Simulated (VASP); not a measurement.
# A VASP study of Lanthanum (rev-vdW-DF2): structure first, properties next

What structure and properties does rev-vdW-DF2 give Lanthanum, and how near are they to the measured ones? The steps: relaxing cell and atoms (rev-vdW-DF2), second relaxation, density, ELF and potential (rev-vdW-DF2), bands along the symmetry lines (rev-vdW-DF2), density of states (rev-vdW-DF2) and zone-centre phonons (rev-vdW-DF2). The start is a cell from a database of measured crystal structures.

Method: rev-vdW-DF2; plane waves and PAW (La), in VASP 6.6.1.

Experimental background.

For La, double hexagonal close-packed (alpha) (bulk, database entry from earlier experiment), “In situ and real-time monitoring of structure formation during non-reactive sputter deposition of lanthanum and reactive sputter deposition of lanthanum nitride” (2018, pmc:6068614) quotes earlier work: lattice constant a (a of alpha-La) 3.772 Å [literature value from ICSD entry (Beaudry & Palmer 1974)].

### Step 1. Starting point

Before any relaxation, the start is as follows. Symmetry: P6_3/mmc, No. 194, hexagonal system. The conventional cell has a = 3.770 Å, b = 3.770 Å, c = 12.159 Å, α = 90.00°, β = 90.00°, γ = 120.00°. La has 12 La at 3.74 to 3.77 Å nearest. Nearest to La lie 12 La at 3.74 to 3.77 Å.

### Step 2. Relaxing cell and atoms (rev-vdW-DF2)

Properties are meant for the cell that this level of theory prefers, so cell and atoms are relaxed first (ISIF = 3) until forces and stress are small; EDIFFG sets the threshold. rev-vdW-DF2 revises the exchange of vdW-DF2 for solids. LUSE_VDW switches on a nonlocal correlation term for dispersion.

Contents of INCAR:

```
SYSTEM = La
PREC = Accurate
ENCUT = 400
EDIFF = 1E-06
NELM = 100
ISMEAR = 1
SIGMA = 0.2
LREAL = .FALSE.
ALGO = Normal
GGA = MK
AGGAC = 0
LUSE_VDW = .TRUE.
PARAM1 = 0.1234
PARAM2 = 0.711357
ZAB_VDW = -1.8867
LASPH = .TRUE.
NBANDS = 28
LORBIT = 11
LWAVE = .FALSE.
LCHARG = .FALSE.
KPAR = 4
IBRION = 2
NSW = 60
ISIF = 3
EDIFFG = -0.01
```

Contents of POSCAR:

```
La
1.0
    3.7700000000      0.0000000000      0.0000000000
   -1.8850000000      3.2649157723      0.0000000000
    0.0000000000      0.0000000000     12.1590000000
La
4
Direct
    0.0000000000      0.0000000000      0.0000000000
    0.0000000000      0.0000000000      0.5000000000
    0.3333333333      0.6666666667      0.7500000000
    0.6666666667      0.3333333333      0.2500000000
```

Contents of KPOINTS:

```
Automatic mesh
0
Gamma
8 8 3
0 0 0
```

Potentials, in the order of the species: La (PBE family, release 64).

The run is started by

```console
> mpirun -np 4 vasp_std
```

The program printed:

```text
[banner, memory and clock lines left out]
running    4 mpi-ranks, on    1 nodes
 distrk:  each k-point on    1 cores,    4 groups
 distr:  one band on    1 cores,    1 groups

 POSCAR found type information on POSCAR La
 POSCAR found :  1 types and       4 ions
|                                                                             |
|               ----> ADVICE to this user running VASP <----                  |
|                                                                             |
|     You have switched on vdW-DFT.                                           |
|     This routine was written and supplied by Jiri Klimes. We recommend      |
|     that you carefully read and cite the following publications:            |
|       J. Klimes, D.R. Bowler, A. Michelides                                 |
|          J. Phys.: Cond Matt. 22 022201 (2010)                              |
|       J. Klimes, D.R. Bowler, A. Michelides                                 |
|          Phys. Rev. B. 83, 195131 (2011)                                    |
|     and references therein.                                                 |
|                                                                             |

|                                                                             |
|               ----> ADVICE to this user running VASP <----                  |
|                                                                             |
|     You enforced a specific xc type in the INCAR file but a different       |
|     [... a line on the potential file left out ...]
|     I HOPE YOU KNOW WHAT YOU ARE DOING!                                     |
|                                                                             |

 LDA part: xc-table for (Slater+PW92), standard interpolation
 POSCAR, INCAR and KPOINTS ok, starting setup
 FFT: planning ... GRIDC
 FFT: planning ... GRID_SOFT
 FFT: planning ... GRID
 WAVECAR not read
 entering main loop
       N       E                     dE             d eps       ncg     rms          rms(c)
DAV:   1     0.542401125833E+03    0.54240E+03   -0.12668E+04  1128   0.172E+03
DAV:   2     0.102423385458E+03   -0.43998E+03   -0.43285E+03  1648   0.404E+02
DAV:   3     0.260932852731E+01   -0.99814E+02   -0.98328E+02  1936   0.237E+02
DAV:   4    -0.955043409781E+01   -0.12160E+02   -0.11821E+02  2088   0.808E+01
DAV:   5    -0.114340062467E+02   -0.18836E+01   -0.18179E+01  2200   0.307E+01    0.506E+00
DAV:   6    -0.116860109767E+02   -0.25200E+00   -0.23542E+00  2176   0.117E+01    0.263E+00
DAV:   7    -0.117387332842E+02   -0.52722E-01   -0.32344E-01  2104   0.472E+00    0.663E-01
DAV:   8    -0.117447406284E+02   -0.60073E-02   -0.36029E-02  2224   0.148E+00    0.255E-01
DAV:   9    -0.117457209336E+02   -0.98031E-03   -0.43161E-03  2064   0.482E-01    0.114E-01
DAV:  10    -0.117459048896E+02   -0.18396E-03   -0.73951E-04  2080   0.230E-01    0.278E-02
DAV:  11    -0.117458976086E+02    0.72810E-05   -0.87342E-05  2072   0.826E-02    0.138E-02
DAV:  12    -0.117458957536E+02    0.18549E-05   -0.15263E-05  1920   0.347E-02    0.430E-03
DAV:  13    -0.117458956103E+02    0.14335E-06   -0.12835E-06  1248   0.120E-02
   1 F= -.11745896E+02 E0= -.11748423E+02  d E =-.117459E+02
 curvature:   0.00 expect dE= 0.000E+00 dE for cont linesearch  0.000E+00
 trial: gam= 0.00000 g(F)=  0.267E-47 g(S)=  0.656E-01 ort = 0.000E+00 (trialstep = 0.100E+01)
 search vector abs. value=  0.656E-01
 bond charge predicted
       N       E                     dE             d eps       ncg     rms          rms(c)
DAV:   1    -0.123628265338E+02   -0.61693E+00   -0.19292E+01  1432   0.337E+01    0.367E+00
DAV:   2    -0.119454165843E+02    0.41741E+00   -0.18015E+00  1888   0.128E+01    0.192E+00
DAV:   3    -0.117852468182E+02    0.16017E+00   -0.11194E+00  1568   0.796E+00    0.621E-01
DAV:   4    -0.117814862238E+02    0.37606E-02   -0.14368E-01  1952   0.341E+00    0.154E-01
DAV:   5    -0.117830609134E+02   -0.15747E-02   -0.12374E-02  2000   0.771E-01    0.159E-01
DAV:   6    -0.117834179702E+02   -0.35706E-03   -0.22264E-03  2184   0.338E-01    0.117E-01
DAV:   7    -0.117832611301E+02    0.15684E-03   -0.91212E-04  1736   0.264E-01    0.185E-02
DAV:   8    -0.117832621356E+02   -0.10055E-05   -0.12398E-04  2024   0.101E-01    0.117E-02
DAV:   9    -0.117832599976E+02    0.21380E-05   -0.71416E-06  1536   0.259E-02    0.454E-03
DAV:  10    -0.117832595065E+02    0.49111E-06   -0.26595E-06  1240   0.213E-02
   2 F= -.11783260E+02 E0= -.11785408E+02  d E =-.373639E-01
[...]
3 F= -.11783858E+02 E0= -.11785876E+02  d E =-.379619E-01
[...]
4 F= -.11783865E+02 E0= -.11785904E+02  d E =-.379697E-01
 curvature:  -0.53 expect dE=-0.352E-04 dE for cont linesearch -0.169E-05
 ZBRENT: accuracy reached
 trial: gam=-0.00595 g(F)=  0.380E-47 g(S)=  0.659E-04 ort = 0.456E-03 (trialstep = 0.103E+01)
 search vector abs. value=  0.628E-04
 bond charge predicted
       N       E                     dE             d eps       ncg     rms          rms(c)
DAV:   1    -0.117841111819E+02   -0.24568E-03   -0.17365E-02  1740   0.224E+00    0.658E-02
DAV:   2    -0.117839638331E+02    0.14735E-03   -0.53048E-04  2072   0.245E-01    0.351E-02
DAV:   3    -0.117839106201E+02    0.53213E-04   -0.26709E-04  2168   0.165E-01    0.908E-03
DAV:   4    -0.117839105148E+02    0.10531E-06   -0.13053E-05  1520   0.322E-02    0.562E-03
DAV:   5    -0.117839105100E+02    0.48481E-08   -0.12439E-06   844   0.126E-02
   5 F= -.11783911E+02 E0= -.11785974E+02  d E =-.451858E-04
 trial-energy change:   -0.000045  1 .order   -0.000037   -0.000065   -0.000010
 step:   1.1250(harm=  1.2150)  dis= 0.00000  next Energy=   -11.783911 (dE=-0.457E-04)
 reached required accuracy - stopping structural energy minimisation
```

Run time: 4.2 min. Hardware: 4 MPI ranks of Intel Xeon 6975P-C (Granite Rapids), shared host; peak memory 2.3 GiB; 17 min of CPU time.

The logs omit lines about the potential files and the build; timing stands in the text.

Parts of OUTCAR (step 2):

```text
ion  position               nearest neighbor table
   1  0.000  0.000  0.000-
   2  0.000  0.000  0.500-
   3  0.333  0.667  0.750-
   4  0.667  0.333  0.250-

  LATTYP: Found a hexagonal cell.
 ALAT       =     3.7700000000
 C/A-ratio  =     3.2251989390

 Subroutine GETGRP returns: Found 24 space group operations
 (whereof 12 operations were pure point group operations)

The static configuration has the point symmetry D_3d.
 The point group associated with its full space group is D_6h.

 Found     20 irreducible k-points:

   k-points           NKPTS =     20   k-points in BZ     NKDIM =     20   number of bands    NBANDS=     28

   dimension x,y,z NGX =    28 NGY =   28 NGZ =   80
   dimension x,y,z NGXF=    56 NGYF=   56 NGZF=  160

   ENCUT  =  400.0 eV  29.40 Ry    5.42 a.u.   6.15  6.15 19.83*2*pi/ulx,y,z

   NELECT =      44.0000    total number of electrons

 k-points in reciprocal lattice and weights: Automatic mesh
   0.00000000  0.00000000  0.00000000       0.005
   0.12500000  0.00000000  0.00000000       0.031
   0.25000000  0.00000000  0.00000000       0.031
   0.37500000 -0.00000000  0.00000000       0.031
   0.50000000  0.00000000  0.00000000       0.016
   0.12500000  0.12500000  0.00000000       0.031
   0.25000000  0.12500000  0.00000000       0.062
   0.37500000  0.12500000  0.00000000       0.062
   0.25000000  0.25000000  0.00000000       0.031
[...]
0.25000000  0.25000000  0.33333333       0.062
   0.37500000  0.25000000  0.33333333       0.062

 average (electrostatic) potential at core
       1 -95.5798       2 -95.5798       3 -95.6049       4 -95.6049

 E-fermi :   8.2979

 k-point     1 :       0.0000    0.0000    0.0000
  band No.  band energies     occupation
    ...
     16      -7.4048      2.00000
     17       5.1359      2.00000
     18       6.4678      2.00000
     19       6.4792      2.00000
     20       6.4843      2.00000
     21       8.8157     -0.00154
     22       8.9518     -0.00004
     23       9.5482     -0.00000
     24       9.5484     -0.00000
     25       9.5533     -0.00000
    ...

 k-point     2 :       0.1250    0.0000    0.0000
  band No.  band energies     occupation
    ...
     17       5.5614      2.00000
     18       6.8202      2.00000
     19       6.8674      2.00000
     20       6.8925      2.00000
     21       8.3427      0.63143
     22       8.6253     -0.04277
     23       8.8094     -0.00179
     24       8.8667     -0.00044
     25       9.0494     -0.00000
     26       9.5615     -0.00000
    ...

 k-point     3 :       0.2500    0.0000    0.0000
  band No.  band energies     occupation
    ...
     18       7.0051      2.00000
     19       7.1118      2.00000
     20       7.5235      2.00000
     21       7.9085      2.01889
     22       8.0517      2.07090
     23       8.5393     -0.07081
     24       8.5451     -0.07088
     25       9.1118     -0.00000
     26       9.1242     -0.00000
     27       9.6185     -0.00000
    ...

Total vdW correction in eV:      5.0892634

  Total       -0.0023936     -0.0023936     -0.0159747      0.0000000      0.0000000      0.0000000
  in kB       -0.0270965     -0.0270965     -0.1808400      0.0000000      0.0000000      0.0000000
  external PRESSURE =      -0.0783443 kB  Pullay stress =       0.0000000 kB

  energy-cutoff  :      400.00
  volume of cell :      141.53
      direct lattice vectors                 reciprocal lattice vectors
     3.702834074  0.000000000 -0.000000000     0.270063411  0.155921183  0.000000000
    -1.851417037  3.206748374  0.000000000     0.000000000  0.311842366  0.000000000
    -0.000000000  0.000000000 11.919239764     0.000000000  0.000000000  0.083897968

 POSITION                                       TOTAL-FORCE (eV/Angst)
 -----------------------------------------------------------------------------------
     -1.85142      3.20675     11.91924        -0.000000      0.000000     -0.000000
     -1.85142      3.20675      5.95962        -0.000000      0.000000     -0.000000
     -0.00000      2.13783      8.93943         0.000000     -0.000000      0.000000
      1.85142      1.06892      2.97981        -0.000000      0.000000     -0.000000
 -----------------------------------------------------------------------------------
    total drift:                               -0.000000      0.000000      0.000000

  FREE ENERGIE OF THE ION-ELECTRON SYSTEM (eV)
  ---------------------------------------------------
  free  energy   TOTEN  =       -11.7839105100 eV

  energy  without entropy=      -11.7901021540  energy(sigma->0) =      -11.78597439

Total vdW correction in eV:      5.0892616

 reached required accuracy - stopping structural energy minimisation

 total charge
# of ion       s       p       d       f       tot
--------------------------------------------------
    1        2.057   5.538   0.931   0.099   8.626
    2        2.057   5.538   0.931   0.099   8.626
    3        2.060   5.545   0.924   0.090   8.619
    4        2.060   5.545   0.924   0.090   8.619
--------------------------------------------------
tot          8.234  22.167   3.710   0.378  34.488

[... 3 further parts left out ...]
```

CONTCAR:

```
La
   1.00000000000000
     3.7028340739606547    0.0000000000000000   -0.0000000000000000
    -1.8514170369803273    3.2067483740794738    0.0000000000000000
    -0.0000000000000000    0.0000000000000000   11.9192397637442102
  La
     4
Direct
     0.0000000000000000    1.0000000000000000    1.0000000000000000
     0.0000000000000000    1.0000000000000000    0.5000000000000000
     0.3333333332999970    0.6666666667000030    0.7500000000000000
     0.6666666667000030    0.3333333332999970    0.2500000000000000
```

The k-mesh is coarse for a metal. The PAW data sets were made with PBE, which is usual practice but a small mismatch for other functionals. The run keeps the 24 symmetry operations of its start, so it cannot find a distortion of lower symmetry.

Step by step:

```csv
step,energy less that of the first step (eV),largest force (eV/Å),pressure (GPa),volume (Å³)
1,0.0000,0.0000,-1.44,149.66
2,-0.0374,0.0000,-0.21,142.49
3,-0.0380,0.0000,0.02,141.37
4,-0.0380,0.0000,-0.01,141.53
5,-0.0380,0.0000,-0.01,141.53
```

```csv
"conventional cell, symmetrised",before,after,change
a (Å),3.770,3.703,-1.8 %
b (Å),3.770,3.703,-1.8 %
c (Å),12.159,11.919,-2.0 %
volume (Å³/atom),37.42,35.38,-5.4 %
```

Final coordinates:

```
La
1.0
     3.70283    0.00000    0.00000
    -1.85142    3.20675    0.00000
     0.00000    0.00000   11.91924
La
4
Direct
  0.00000 0.00000 0.00000
  0.00000 0.00000 0.50000
  0.33333 0.66667 0.75000
  0.66667 0.33333 0.25000
```

This step gave:

* electrons: 44
* bands: 28
* irreducible k-points: 20
* symmetry operations: 24
* free energy (TOTEN): -11.78 eV
* energy at zero smearing: -11.79 eV
* Fermi energy: 8.298 eV
* pressure: -0.007834 GPa
* metallic: yes
* SCF cycles over all ionic steps: 41

It ends with forces that vanish by symmetry and a pressure of -0.01 GPa. The volume lies -5.4 % from that of the database's start, which holds the thermal and zero-point expansion of its experiment.

[end of part 1 of 4]

[Lines on the potential files, build, host, timing and source positions are cut from VASP's logs without a mark.]

[Logs are printed without paths, hosts, clocks, repeated set-up lines and the standing remarks that a program may print on its own settings, such as how far it seeks lower states.]

[Hosts, paths, dates, database ids (printed as entryN), source tags and the programs' standing remarks are cut or masked in the printed files.]

[A measured line is paired with the nearest computed mode of its activity, which favours agreement.]

[In band tables of VASP the shares of atoms and orbitals are scaled to a sum of 1 inside the atoms' spheres.]
